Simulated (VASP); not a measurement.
# SrMoO3: input slips in a relaxation and what they do, part 2 of 2

Aim: see how common mistakes in a VASP relaxation show up, on SrMoO3. The starting structure is a computed structure from the Materials Project. The first relaxation on each setting starts from this cell expanded by 3 % in volume.

VASP 6.6.1.

Results so far: reference 12.36 Å³ an atom; an ionic step far too long 12.36 Å³ an atom.

## (4) Relaxation with a loose energy criterion for the relaxation

Level of this step: PBEsol, no spin polarisation; plane waves and PAW (Mo_sv, Sr_sv, O) (VASP).

A slip made on purpose: a loose energy criterion for the relaxation. Against step 2 the input has EDIFFG = 0.1 (also changed: NELM).

Contents of INCAR:

```
SYSTEM = SrMoO3
PREC = Accurate
ENCUT = 520
EDIFF = 1E-06
NELM = 60
ISMEAR = 1
SIGMA = 0.15
LREAL = .FALSE.
ALGO = Normal
GGA = PS
NBANDS = 27
LASPH = .TRUE.
LORBIT = 11
LWAVE = .FALSE.
LCHARG = .FALSE.
KPAR = 8
IBRION = 2
NSW = 50
ISIF = 3
EDIFFG = 0.1
```

Contents of POSCAR:

```
SrMoO3
1.0
    4.1209834000      0.0000000000      0.0000000000
    0.0000000000      4.1209834000      0.0000000000
    0.0000000000      0.0000000000      4.1209834000
Mo Sr O
1 1 3
Direct
    0.0000000000      0.0000000000      0.0000000000
    0.5000000000      0.5000000000      0.5000000000
    0.0000000000      0.0000000000      0.5000000000
    0.0000000000      0.5000000000      0.0000000000
    0.5000000000      0.0000000000      0.0000000000
```

Contents of KPOINTS:

```
Automatic mesh
0
Gamma
8 8 8
0 0 0
```

PAW data sets: Mo_sv, Sr_sv and O (PBE family, release 64).

Launch:

```bash
> mpirun -np 8 vasp_std
```

Output:

```text
[... set-up lines as in an earlier step ...]
 entering main loop
       N       E                     dE             d eps       ncg     rms          rms(c)
[... 15 cycles as in an earlier step ...]
   1 F= -.41214983E+02 E0= -.41216734E+02  d E =-.412150E+02
[...]
N       E                     dE             d eps       ncg     rms          rms(c)
DAV:   1    -0.615010411411E+02   -0.20286E+02   -0.54776E+02  2010   0.192E+02    0.779E+01
DAV:   2    -0.433318096887E+02    0.18169E+02   -0.51970E+01  1941   0.542E+01    0.129E+01
DAV:   3    -0.411857018508E+02    0.21461E+01   -0.66363E+00  2520   0.183E+01    0.826E+00
DAV:   4    -0.410434425705E+02    0.14226E+00   -0.96822E-01  2870   0.593E+00    0.364E+00
[...]
DAV:   9    -0.410926508209E+02    0.57228E-05   -0.22413E-05  2616   0.308E-02    0.416E-02
DAV:  10    -0.410926531582E+02   -0.23373E-05   -0.72546E-06  2165   0.171E-02    0.114E-02
DAV:  11    -0.410926525912E+02    0.56705E-06   -0.57808E-07  1244   0.568E-03
   2 F= -.41092653E+02 E0= -.41093344E+02  d E =0.122331E+00
 trial-energy change:    0.122331  1 .order    0.356536   -1.982162    2.695234
 step:   0.4989(harm=  0.4238)  dis= 0.00000  next Energy=   -41.738495 (dE=-0.524E+00)
[...]
N       E                     dE             d eps       ncg     rms          rms(c)
DAV:   1    -0.466605034256E+02   -0.55679E+01   -0.14134E+02  1956   0.101E+02    0.261E+01
DAV:   2    -0.423648877220E+02    0.42956E+01   -0.11812E+01  2153   0.258E+01    0.101E+01
DAV:   3    -0.417663269007E+02    0.59856E+00   -0.25519E+00  2207   0.103E+01    0.468E+00
DAV:   4    -0.417521486699E+02    0.14178E-01   -0.27675E-01  2547   0.348E+00    0.349E+00
[...]
DAV:   8    -0.417589131635E+02   -0.69951E-04   -0.17201E-04  2393   0.958E-02    0.860E-02
DAV:   9    -0.417589209321E+02   -0.77686E-05   -0.39655E-05  2196   0.445E-02    0.952E-03
DAV:  10    -0.417589217905E+02   -0.85842E-06   -0.30989E-06  2064   0.102E-02
   3 F= -.41758922E+02 E0= -.41759759E+02  d E =-.543939E+00
[...]
reached required accuracy - stopping structural energy minimisation
```

Run time: 21 s. Hardware: 8 MPI ranks of Intel Xeon 6975P-C (Granite Rapids), shared host; peak memory 2 GiB.

Parts of OUTCAR (step 4):

```text
  Total       -0.2281256     -0.2281256     -0.2281256      0.0000000      0.0000000     -0.0000000
  in kB       -5.8998513     -5.8998513     -5.8998513      0.0000000      0.0000000     -0.0000000
  external PRESSURE =      -5.8998513 kB  Pullay stress =       0.0000000 kB

 POSITION                                       TOTAL-FORCE (eV/Angst)
 -----------------------------------------------------------------------------------
      0.00000      0.00000      0.00000         0.000000      0.000000      0.000000
      1.97842      1.97842      1.97842        -0.000000     -0.000000      0.000000
     -0.00000     -0.00000      1.97842         0.000000     -0.000000      0.000000
     -0.00000      1.97842      0.00000         0.000000      0.000000      0.000000
      1.97842     -0.00000      0.00000         0.000000      0.000000      0.000000
 -----------------------------------------------------------------------------------
    total drift:                                0.000000      0.000000     -0.000000

  FREE ENERGIE OF THE ION-ELECTRON SYSTEM (eV)
  ---------------------------------------------------
  free  energy   TOTEN  =       -41.7589217905 eV

  energy  without entropy=      -41.7614340048  energy(sigma->0) =      -41.75975920

[... 2 parts as in an earlier step ...]

[... 2 further parts left out ...]
[key lines of the parts left out:]
E-fermi :   7.6007
```

With a loose energy criterion for the relaxation the cell ends at 12.390 Å³ an atom, +0.26 % from the reference.

## (5) Relaxation with one electron too many

A slip made on purpose: one electron too many. Against step 2 the input has NELECT = 43 (also changed: NELM).

INCAR: that of step 4 with these lines changed.

```diff
@@ -19,2 +19,3 @@
 ISIF = 3
-EDIFFG = 0.1
+EDIFFG = -0.006
+NELECT = 43
```

POSCAR is that of step 4.

KPOINTS is that of step 4.

Launch:

```bash
> mpirun -np 8 vasp_std
```

Output:

```text
[... set-up lines as in an earlier step ...]
 entering main loop
       N       E                     dE             d eps       ncg     rms          rms(c)
DAV:   1     0.332144519500E+03    0.33214E+03   -0.23588E+04  1890   0.155E+03
DAV:   2    -0.225643590240E+02   -0.35471E+03   -0.34892E+03  2303   0.394E+02
DAV:   3    -0.397299753559E+02   -0.17166E+02   -0.17038E+02  2833   0.847E+01
DAV:   4    -0.400259497785E+02   -0.29597E+00   -0.29056E+00  2814   0.817E+00
DAV:   5    -0.400289067081E+02   -0.29569E-02   -0.29331E-02  2562   0.663E-01BRMIX: very serious problems
 the old and the new charge density differ
 old charge density:    42.00000 new   43.00000
BRMIX: very serious problems
 the old and the new charge density differ
 old charge density:    42.00000 new   43.00000
BRMIX: very serious problems
 the old and the new charge density differ
 old charge density:    42.00000 new   43.00000
BRMIX: very serious problems
 the old and the new charge density differ
 old charge density:    42.00000 new   43.00000
BRMIX: very serious problems
 the old and the new charge density differ
[...]
DAV:   9    -0.343966710315E+02    0.63254E-05   -0.35615E-05  2412   0.382E-02    0.145E-02
DAV:  10    -0.343966707316E+02    0.29992E-06   -0.31778E-06  2547   0.998E-03
   2 F= -.34396671E+02 E0= -.34394506E+02  d E =-.446568E-01
 trial-energy change:   -0.044657  1 .order   -0.055190   -0.330858    0.220478
 step:   0.5720(harm=  0.6001)  dis= 0.00000  next Energy=   -34.444674 (dE=-0.927E-01)
[...]
N       E                     dE             d eps       ncg     rms          rms(c)
DAV:   1    -0.350864998435E+02   -0.68983E+00   -0.15895E+01  1995   0.319E+01    0.743E+00
DAV:   2    -0.344902320360E+02    0.59627E+00   -0.21105E+00  1977   0.995E+00    0.170E+00
DAV:   3    -0.344471793891E+02    0.43053E-01   -0.15073E-01  2553   0.275E+00    0.589E-01
DAV:   4    -0.344413745529E+02    0.58048E-02   -0.34047E-02  2691   0.111E+00    0.663E-01
[...]
DAV:   8    -0.344435516727E+02   -0.30085E-04   -0.10374E-04  2991   0.459E-02    0.143E-02
DAV:   9    -0.344435551844E+02   -0.35116E-05   -0.26477E-06  2305   0.114E-02    0.572E-03
DAV:  10    -0.344435547843E+02    0.40006E-06   -0.24507E-07  1278   0.412E-03
   3 F= -.34443555E+02 E0= -.34441163E+02  d E =-.915408E-01
[...]
reached required accuracy - stopping structural energy minimisation
```

Wall time 18 s (8 MPI ranks); peak memory 1.9 GiB.

From OUTCAR (step 5):

```text
  Total       -0.0080216     -0.0080216     -0.0080216     -0.0000000     -0.0000000     -0.0000000
  in kB       -0.1737323     -0.1737323     -0.1737323     -0.0000000     -0.0000000     -0.0000000
  external PRESSURE =      -0.1737323 kB  Pullay stress =       0.0000000 kB

 POSITION                                       TOTAL-FORCE (eV/Angst)
 -----------------------------------------------------------------------------------
      0.00000      0.00000      0.00000         0.000000      0.000000      0.000000
      2.09894      2.09894      2.09894        -0.000000     -0.000000      0.000000
      0.00000     -0.00000      2.09894         0.000000     -0.000000      0.000000
     -0.00000      2.09894     -0.00000        -0.000000      0.000000      0.000000
      2.09894     -0.00000     -0.00000         0.000000      0.000000      0.000000
 -----------------------------------------------------------------------------------
    total drift:                                0.000000      0.000000     -0.000000

  FREE ENERGIE OF THE ION-ELECTRON SYSTEM (eV)
  ---------------------------------------------------
  free  energy   TOTEN  =       -34.4435547843 eV

  energy  without entropy=      -34.4363796685  energy(sigma->0) =      -34.44116308

[... 2 parts as in an earlier step ...]

[... 2 further parts left out ...]
[key lines of the parts left out:]
E-fermi :   6.7831
```

With one electron too many the cell ends at 14.795 Å³ an atom, +19.72 % from the reference.

## (6) Relaxation with low precision and a small cutoff

A slip made on purpose: low precision and a small cutoff. Against step 2 the input has PREC = Low and ENCUT = 320 (also changed: NELM).

INCAR: that of step 5 with these lines changed.

```diff
@@ -1,4 +1,4 @@
 SYSTEM = SrMoO3
-PREC = Accurate
-ENCUT = 520
+PREC = Low
+ENCUT = 320
 EDIFF = 1E-06
@@ -20,2 +20 @@
 EDIFFG = -0.006
-NELECT = 43
```

POSCAR is that of step 5.

KPOINTS is that of step 5.

Launch:

```bash
> mpirun -np 8 vasp_std
```

Output:

```text
[... set-up lines as in an earlier step ...]
 entering main loop
       N       E                     dE             d eps       ncg     rms          rms(c)
DAV:   1     0.227102099146E+03    0.22710E+03   -0.18142E+04  1946   0.106E+03
DAV:   2    -0.349135283713E+02   -0.26202E+03   -0.25829E+03  2321   0.317E+02
DAV:   3    -0.471888033197E+02   -0.12275E+02   -0.12172E+02  2869   0.663E+01
DAV:   4    -0.473897231204E+02   -0.20092E+00   -0.19887E+00  2800   0.596E+00
DAV:   5    -0.473910940521E+02   -0.13709E-02   -0.13518E-02  2475   0.433E-01BRMIX: very serious problems
 the old and the new charge density differ
 old charge density:    42.00000 new   42.00044
BRMIX: very serious problems
 the old and the new charge density differ
 old charge density:    42.00000 new   42.00044
BRMIX: very serious problems
 the old and the new charge density differ
 old charge density:    42.00000 new   42.00044
BRMIX: very serious problems
 the old and the new charge density differ
 old charge density:    42.00000 new   42.00044
BRMIX: very serious problems
 the old and the new charge density differ
[...]
old charge density:    42.00000 new   42.00044
BRMIX: very serious problems
 the old and the new charge density differ
 old charge density:    42.00000 new   42.00044
    0.338E+01
DAV:   6    -0.419610858366E+02    0.54300E+01   -0.36629E+01  2231   0.332E+01    0.126E+01
DAV:   7    -0.416055938754E+02    0.35549E+00   -0.40548E+00  2208   0.118E+01    0.992E+00
DAV:   8    -0.415348047883E+02    0.70789E-01   -0.71337E-01  2198   0.578E+00    0.210E+00
DAV:   9    -0.415121225415E+02    0.22682E-01   -0.83917E-02  2360   0.187E+00    0.435E-01
[...]
DAV:  13    -0.415113921506E+02    0.12218E-06   -0.16703E-05  2610   0.265E-02    0.106E-02
DAV:  14    -0.415113936256E+02   -0.14750E-05   -0.31689E-06  2358   0.107E-02    0.681E-03
DAV:  15    -0.415113934118E+02    0.21383E-06   -0.85738E-07  1411   0.641E-03
   1 F= -.41511393E+02 E0= -.41513080E+02  d E =-.415114E+02
[...]
2 F= -.31913023E+02 E0= -.31912846E+02  d E =0.959837E+01
[...]
3 F= -.43181661E+02 E0= -.43182369E+02  d E =-.167027E+01
[...]
4 F= -.43209082E+02 E0= -.43209761E+02  d E =-.169769E+01
[...]
5 F= -.43212056E+02 E0= -.43212725E+02  d E =-.170066E+01
[...]
reached required accuracy - stopping structural energy minimisation
```

Wall time 14 s (8 MPI ranks); peak memory 1.1 GiB; 1.8 min of CPU time.

OUTCAR, selected parts (step 6):

```text
  Total        0.0062767      0.0062767      0.0062767      0.0000000      0.0000000     -0.0000000
  in kB        0.1719961      0.1719961      0.1719961      0.0000000      0.0000000     -0.0000000
  external PRESSURE =       0.1719961 kB  Pullay stress =       0.0000000 kB

 POSITION                                       TOTAL-FORCE (eV/Angst)
 -----------------------------------------------------------------------------------
      0.00000      0.00000      0.00000         0.000000     -0.000000      0.000000
      1.94064      1.94064      1.94064         0.000000      0.000000      0.000000
     -0.00000     -0.00000      1.94064         0.000000     -0.000000      0.000000
     -0.00000      1.94064      0.00000        -0.000000      0.000000      0.000000
      1.94064     -0.00000      0.00000         0.000000     -0.000000      0.000000
 -----------------------------------------------------------------------------------
    total drift:                                0.000000      0.000000     -0.000000

  FREE ENERGIE OF THE ION-ELECTRON SYSTEM (eV)
  ---------------------------------------------------
  free  energy   TOTEN  =       -43.2120564563 eV

  energy  without entropy=      -43.2140629396  energy(sigma->0) =      -43.21272528

[... 2 parts as in an earlier step ...]

[... 2 further parts left out ...]
[key lines of the parts left out:]
E-fermi :   8.3266
```

With low precision and a small cutoff the cell ends at 11.694 Å³ an atom, -5.37 % from the reference.

## (7) All runs side by side

```
                                        run  volume (Å³/atom)  change (%)  pressure left (GPa)  core minutes
                                  reference            12.358           -                -0.02          7.44
                 an ionic step far too long            12.356       -0.02                -0.03           5.6
a loose energy criterion for the relaxation             12.39        0.26                -0.59           2.8
                      one electron too many            14.795       19.72                -0.02          2.37
           low precision and a small cutoff            11.694       -5.37                 0.02          1.89
```

Core minutes are wall time times ranks, summed over the relaxations behind a row (those for a bulk modulus apart), on shared hosts.

## (8) What came out

* volume of the reference: 12.36 Å³/atom
* volume against the reference, an ionic step far too long: -0.02 %
* volume against the reference, a loose energy criterion for the relaxation: +0.26 %
* volume against the reference, one electron too many: +19.72 %
* volume against the reference, low precision and a small cutoff: -5.37 %

In words: Finished, but with signs in the output that stand out against the reference: an ionic step far too long, with the volume changed by less than 0.1 % (signs: an energy that rises by up to 18.3 eV an atom on the way); a loose energy criterion for the relaxation, with the volume changed by +0.3 % (signs: a stress of up to 0.6 GPa); one electron too many, with the volume changed by +19.7 % (signs: a warning on the charge density and 7.7 GPa at the first ionic step (of the first relaxations, not shown; reference: -18.9 GPa)); low precision and a small cutoff, with the volume changed by -5.4 % (signs: a warning on the charge density, -42.1 GPa at the first ionic step (of the first relaxations, not shown; reference: -18.9 GPa) and an energy that rises by up to 1.9 eV an atom on the way). The reference was restarted once and the runs with a slip weren't, so their cells may not have settled fully. Further runs on this material are not shown.

[Lines on the potential files, build, host, timing and source positions are cut from VASP's logs without a mark.]

[Logs are printed without paths, hosts, clocks, repeated set-up lines and the standing remarks that a program may print on its own settings, such as how far it seeks lower states.]

[Hosts, paths, dates, database ids (printed as entryN), source tags and the programs' standing remarks are cut or masked in the printed files.]
